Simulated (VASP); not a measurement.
# TiZn3 (Pm-3m) in VASP: single point with PBEsol

Aim: the single point of TiZn3 with PBEsol.

Everything below comes from runs of VASP 6.6.1. Logs are shortened: lines on timing, memory, paths and dates and some standing lists are left out, and cuts for length are marked.

## (1) The cell of the first run

Symmetry: Pm-3m, No. 221, cubic system. The conventional cell has a = 3.932 Å, b = 3.932 Å, c = 3.932 Å, α = 90.00°, β = 90.00°, γ = 90.00°. Ti (site symmetry m-3m) has 12 Zn at 2.78 Å within 3.7 Å. Zn (site symmetry 4/mmm) has 4 Ti at 2.78 Å and 8 Zn at 2.78 Å within 3.7 Å.

## (2) Single point, PBEsol

Input file INCAR:

```
SYSTEM = TiZn3
  ALGO = Normal
  EDIFF = 1E-6
  ENCUT = 500
  GGA = PS
  GGA_COMPAT = .False.
  ISIF = 2
  ISMEAR = 1
  LASPH = .True.
  LCHARG = .False.
  LREAL = .False.
  LWAVE = .False.
  NBANDS = 32
  NELM = 120
  PREC = Accurate
  SIGMA = 0.05
```

Input file KPOINTS:

```
k-points
0
Gamma
  7 7 7
  0 0 0
```

Input file POSCAR:

```
TiZn3
1.0
    3.9322000000      0.0000000000      0.0000000000
    0.0000000000      3.9322000000      0.0000000000
    0.0000000000      0.0000000000      3.9322000000
Ti Zn
1 3
Direct
    0.0000000000      0.0000000000      0.0000000000
    0.0000000000      0.5000000000      0.5000000000
    0.5000000000      0.0000000000      0.5000000000
    0.5000000000      0.5000000000      0.0000000000
```

Potentials or basis: VASP PAW PBE potentials, release 64 (Ti_sv, Zn).

Started as:

```bash
> cat potpaw_PBE.64/Ti_sv/POTCAR potpaw_PBE.64/Zn/POTCAR > POTCAR
> mpirun -np 1 vasp_std > vasp.out
```

OUTCAR:

```text
SYSTEM = TiZn3
   EDIFF = 1E-6
   ENCUT = 500
   GGA = PS
   ISIF = 2
   ISMEAR = 1
   LASPH = .True.
   LREAL = .False.
   NELM = 120
   PREC = Accurate

 ion  position               nearest neighbor table
   1  0.000  0.000  0.000-   2 2.78   3 2.78   4 2.78   2 2.78   3 2.78   2 2.78   4 2.78   2 2.78
                             3 2.78   4 2.78   3 2.78   4 2.78
   2  0.000  0.500  0.500-   1 2.78   3 2.78   4 2.78   1 2.78   4 2.78   1 2.78   3 2.78   1 2.78
                             3 2.78   4 2.78   4 2.78   3 2.78
   3  0.500  0.000  0.500-   1 2.78   2 2.78   4 2.78   1 2.78   4 2.78   2 2.78   4 2.78   4 2.78
                             1 2.78   2 2.78   1 2.78   2 2.78
   4  0.500  0.500  0.000-   1 2.78   2 2.78   3 2.78   2 2.78   3 2.78   1 2.78   3 2.78   3 2.78
                             1 2.78   2 2.78   2 2.78   1 2.78

  LATTYP: Found a simple cubic cell.
 ALAT       =     3.9322000000

  Lattice vectors:

 A1 = (   3.9322000000,   0.0000000000,   0.0000000000)
 A2 = (   0.0000000000,   3.9322000000,   0.0000000000)
 A3 = (   0.0000000000,   0.0000000000,   3.9322000000)

Analysis of symmetry for initial positions (statically):
=====================================================================
 Subroutine PRICEL returns:
 Original cell was already a primitive cell.

 Routine SETGRP: Setting up the symmetry group for a
 simple cubic supercell.

 Subroutine GETGRP returns: Found 48 space group operations
 (whereof 48 operations were pure point group operations)
 out of a pool of 48 trial point group operations.

The static configuration has the point symmetry O_h .

Analysis of symmetry for dynamics (positions and initial velocities):
=====================================================================
 Subroutine PRICEL returns:
 Original cell was already a primitive cell.

 Routine SETGRP: Setting up the symmetry group for a
 simple cubic supercell.

 Subroutine GETGRP returns: Found 48 space group operations
 (whereof 48 operations were pure point group operations)
 out of a pool of 48 trial point group operations.

The dynamic configuration has the point symmetry O_h .

 Subroutine INISYM returns: Found 48 space group operations
 (whereof 48 operations are pure point group operations),
 and found     1 'primitive' translations

----------------------------------------------------------------------------------------

                                     Primitive cell

  volume of cell :      60.8005

  direct lattice vectors                    reciprocal lattice vectors
     3.932200000  0.000000000  0.000000000     0.254310564  0.000000000  0.000000000
     0.000000000  3.932200000  0.000000000     0.000000000  0.254310564  0.000000000
     0.000000000  0.000000000  3.932200000     0.000000000  0.000000000  0.254310564

  length of vectors
     3.932200000  3.932200000  3.932200000     0.254310564  0.254310564  0.254310564

  position of ions in fractional coordinates (direct lattice)
     0.000000000  0.000000000  0.000000000
     0.000000000  0.500000000  0.500000000
     0.500000000  0.000000000  0.500000000
     0.500000000  0.500000000  0.000000000

  ion indices of the primitive-cell ions
   primitive index   ion index
                 1           1
                 2           2
                 3           3
                 4           4

----------------------------------------------------------------------------------------

 KPOINTS: k-points

Automatic generation of k-mesh.
 Grid dimensions read from file:
 generate k-points for:    7    7    7

 Generating k-lattice:

  Cartesian coordinates                     Fractional coordinates (reciprocal lattice)
     0.036330081  0.000000000  0.000000000     0.142857143  0.000000000  0.000000000
     0.000000000  0.036330081  0.000000000     0.000000000  0.142857143  0.000000000
     0.000000000  0.000000000  0.036330081     0.000000000  0.000000000  0.142857143

  Length of vectors
     0.036330081  0.036330081  0.036330081

  Shift w.r.t. Gamma in fractional coordinates (k-lattice)
     0.000000000  0.000000000  0.000000000

 Subroutine IBZKPT returns following result:
 ===========================================

 Found     20 irreducible k-points:

 Following reciprocal coordinates:
            Coordinates               Weight
  0.000000  0.000000  0.000000      1.000000
  0.142857  0.000000  0.000000      6.000000
  0.285714  0.000000  0.000000      6.000000
  0.428571  0.000000  0.000000      6.000000
  0.142857  0.142857  0.000000     12.000000
  0.285714  0.142857  0.000000     24.000000
[... 12 lines left out ...]
  0.428571  0.428571  0.285714     24.000000
  0.428571  0.428571  0.428571      8.000000
   k-points           NKPTS =     20   k-points in BZ     NKDIM =     20   number of bands    NBANDS=     32
   number of dos      NEDOS =    301   number of ions     NIONS =      4
   total plane-waves  NPLWV =  27000
   dimension x,y,z NGX =    30 NGY =   30 NGZ =   30
   dimension x,y,z NGXF=    60 NGYF=   60 NGZF=   60
   ions per type =               1   3
   NGX,Y,Z   is equivalent  to a cutoff of  12.68, 12.68, 12.68 a.u.
   NGXF,Y,Z  is equivalent  to a cutoff of  25.37, 25.37, 25.37 a.u.
 SYSTEM =  TiZn3
   PREC   = accura    normal or accurate (medium, high low for compatibility)
   ISTART =      0    job   : 0-new  1-cont  2-samecut
   ICHARG =      2    charge: 1-file 2-atom 10-const
   ISPIN  =      1    spin polarized calculation?
   LNONCOLLINEAR =      F non collinear calculations
   LSORBIT =      F    spin-orbit coupling
   LASPH  =      T    aspherical Exc in radial PAW
   ENCUT  =  500.0 eV  36.75 Ry    6.06 a.u.   7.17  7.17  7.17*2*pi/ulx,y,z
   NELM   =    120;   NELMIN=  2; NELMDL= -5     # of ELM steps
   EDIFF  = 0.1E-05   stopping-criterion for ELM
   LREAL  =      F    real-space projection
   EDIFFG = 0.1E-04   stopping-criterion for IOM
   NSW    =      0    number of steps for IOM
   IBRION =     -1    ionic relax: 0-MD 1-quasi-New 2-CG
   NFREE  =      0    steps in history (QN), initial steepest desc. (CG)
   ISIF   =      2    stress and relaxation
   ISYM   =      2    0-nonsym 1-usesym 2-fastsym
   POTIM  = 0.5000    time-step for ionic-motion
   TEBEG  =    0.0;   TEEND  =   0.0 temperature during run
   PSTRESS=    0.0 pullay stress
   NELECT =      48.0000    total number of electrons
   NUPDOWN=      -1.0000    fix difference up-down
   EMIN   =  10.00;   EMAX   =-10.00  energy-range for DOS
   EFERMI =   0.00;   METHOD = LEGACY
   ISMEAR =     1;   SIGMA  =   0.05  broadening in eV -4-tet -1-fermi 0-gaus
   EFERMI_NEDOS =   21; number of points for ismear=-14 and -15
   IALGO  =     38    algorithm
   IMIX   =      4    mixing-type and parameters
     AMIX     =   0.40;   BMIX     =  1.00
     AMIX_MAG =   1.60;   BMIX_MAG =  1.00
  volume/ion in A,a.u.               =      15.20       102.58
  Fermi-wavevector in a.u.,A,eV,Ry     =   1.513049  2.859248 31.148050  2.289317
  Thomas-Fermi vector in A             =   2.622892
   LORBIT       =      0    0 simple, 1 ext, 2 COOP (PROOUT), +10 PAW based schemes
   GGA     = PS    functional components
   LHFCALC =     F    Hartree Fock is set to
   AEXX    =    0.0000 exact exchange contribution
   IVDW    =     0    specifies the selected vdW correction
   LEPSILON=     F    determine dielectric tensor
   LRPA    =     F    only Hartree local field effects (RPA)
 non-spin polarized calculation
 Methfessel and Paxton  Order N= 1 SIGMA  =   0.05
  energy-cutoff  :      500.00
  volume of cell :       60.80
 maximum number of plane-waves:      1562
 NGX is ok and might be reduce to    30
   NGX = 15   NGY = 15   NGZ = 15

 number of electron      47.9999979 magnetization

 Free energy of the ion-electron system (eV)
  ---------------------------------------------------
  ext. energy  EPLUGINS =         0.00000000
  ---------------------------------------------------
  free energy    TOTEN  =       -13.87471613 eV

  energy without entropy =      -13.87319792  energy(sigma->0) =      -13.87421006

 E-fermi :   4.1845     XC(G=0): -11.8707

 val. band max:        4.1644607424   @ k =   0.4286   0.2857   0.0000
 cond. band min:       4.1906910359   @ k =   0.2857   0.1429   0.1429
 fundamental gap:      0.0262302934
 Fermi energy:         4.1844780662

 k-point     1 :       0.0000    0.0000    0.0000
  band No.  band energies     occupation
      1     -52.3829      2.00000
      2     -28.7450      2.00000
      3     -28.7450      2.00000
      4     -28.7450      2.00000
      5      -5.0337      2.00000
      6      -3.4364      2.00000
[... 24 lines left out ...]
     31       9.6796      0.00000
     32      12.7011      0.00000

 k-point     2 :       0.1429    0.0000    0.0000
  band No.  band energies     occupation
      1     -52.3827      2.00000
      2     -28.7487      2.00000
      3     -28.7449      2.00000
      4     -28.7449      2.00000
      5      -4.8266      2.00000
      6      -3.3888      2.00000
[... 24 lines left out ...]
     31      10.8125      0.00000
     32      12.4729      0.00000

 k-point     3 :       0.2857    0.0000    0.0000
  band No.  band energies     occupation
      1     -52.3824      2.00000
      2     -28.7572      2.00000
      3     -28.7445      2.00000
      4     -28.7445      2.00000
      5      -4.2417      2.00000
      6      -3.2639      2.00000
[... 24 lines left out ...]
     31      11.2494      0.00000
     32      11.2494      0.00000

 k-point     4 :       0.4286    0.0000    0.0000
  band No.  band energies     occupation
      1     -52.3821      2.00000
      2     -28.7639      2.00000
      3     -28.7443      2.00000
      4     -28.7443      2.00000
      5      -3.5670      2.00000
      6      -3.1539      2.00000
[... 514 lines left out ...]
     31       9.4806      0.00000
     32      11.5626      0.00000

 k-point    19 :       0.4286    0.4286    0.2857
  band No.  band energies     occupation
      1     -52.3809      2.00000
      2     -28.7599      2.00000
      3     -28.7597      2.00000
      4     -28.7534      2.00000
      5      -3.3217      2.00000
      6      -3.2356      2.00000
[... 24 lines left out ...]
     31       8.5739      0.00000
     32      10.1181      0.00000

 k-point    20 :       0.4286    0.4286    0.4286
  band No.  band energies     occupation
      1     -52.3807      2.00000
      2     -28.7591      2.00000
      3     -28.7588      2.00000
      4     -28.7588      2.00000
      5      -3.3697      2.00000
      6      -3.3211      2.00000
[... 24 lines left out ...]
     31       8.0400      0.00000
     32       8.8025      0.00000

------------------------ aborting loop because EDIFF is reached ----------------------------------------

  FORCE on cell =-STRESS in cart. coord.  units (eV):
  Direction    XX          YY          ZZ          XY          YZ          ZX
  --------------------------------------------------------------------------------------
  -------------------------------------------------------------------------------------
  Total       -2.1265397     -2.1265397     -2.1265397     -0.0000000      0.0000000     -0.0000000
  in kB      -56.0373097    -56.0373097    -56.0373097     -0.0000000      0.0000000     -0.0000000
  external PRESSURE =     -56.0373097 kB  Pullay stress =       0.0000000 kB

 VOLUME and BASIS-vectors are now :
 -----------------------------------------------------------------------------
  energy-cutoff  :      500.00
  volume of cell :       60.80
      direct lattice vectors                 reciprocal lattice vectors
     3.932200000  0.000000000  0.000000000     0.254310564  0.000000000  0.000000000
     0.000000000  3.932200000  0.000000000     0.000000000  0.254310564  0.000000000
     0.000000000  0.000000000  3.932200000     0.000000000  0.000000000  0.254310564

 POSITION                                       TOTAL-FORCE (eV/Angst)
 -----------------------------------------------------------------------------------
      0.00000      0.00000      0.00000         0.000000      0.000000      0.000000
      0.00000      1.96610      1.96610         0.000000      0.000000      0.000000
      1.96610      0.00000      1.96610         0.000000      0.000000      0.000000
      1.96610      1.96610      0.00000         0.000000      0.000000      0.000000
 -----------------------------------------------------------------------------------
    total drift:                                0.000000      0.000000     -0.000000

  FREE ENERGIE OF THE ION-ELECTRON SYSTEM (eV)
  ---------------------------------------------------
  free  energy   TOTEN  =       -13.8747161276 eV

  energy  without entropy=      -13.8731979172  energy(sigma->0) =      -13.87421006
```

Wall time 52 s (1 thread of Intel Xeon 8259CL, shared host); peak memory 0.18 GiB.

What came out:

- Free energy: -13.8747 eV
- Pressure: -5.6 GPa
- Band gap on the k mesh: zero (bands 24 and 25 overlap by 1.79 eV)

Caveat: the cell stands under tension; the PAW data sets were made with another functional, which shifts forces and pressure a little.

The gap in the log of VASP goes by the Fermi energy; the results here count the filled bands.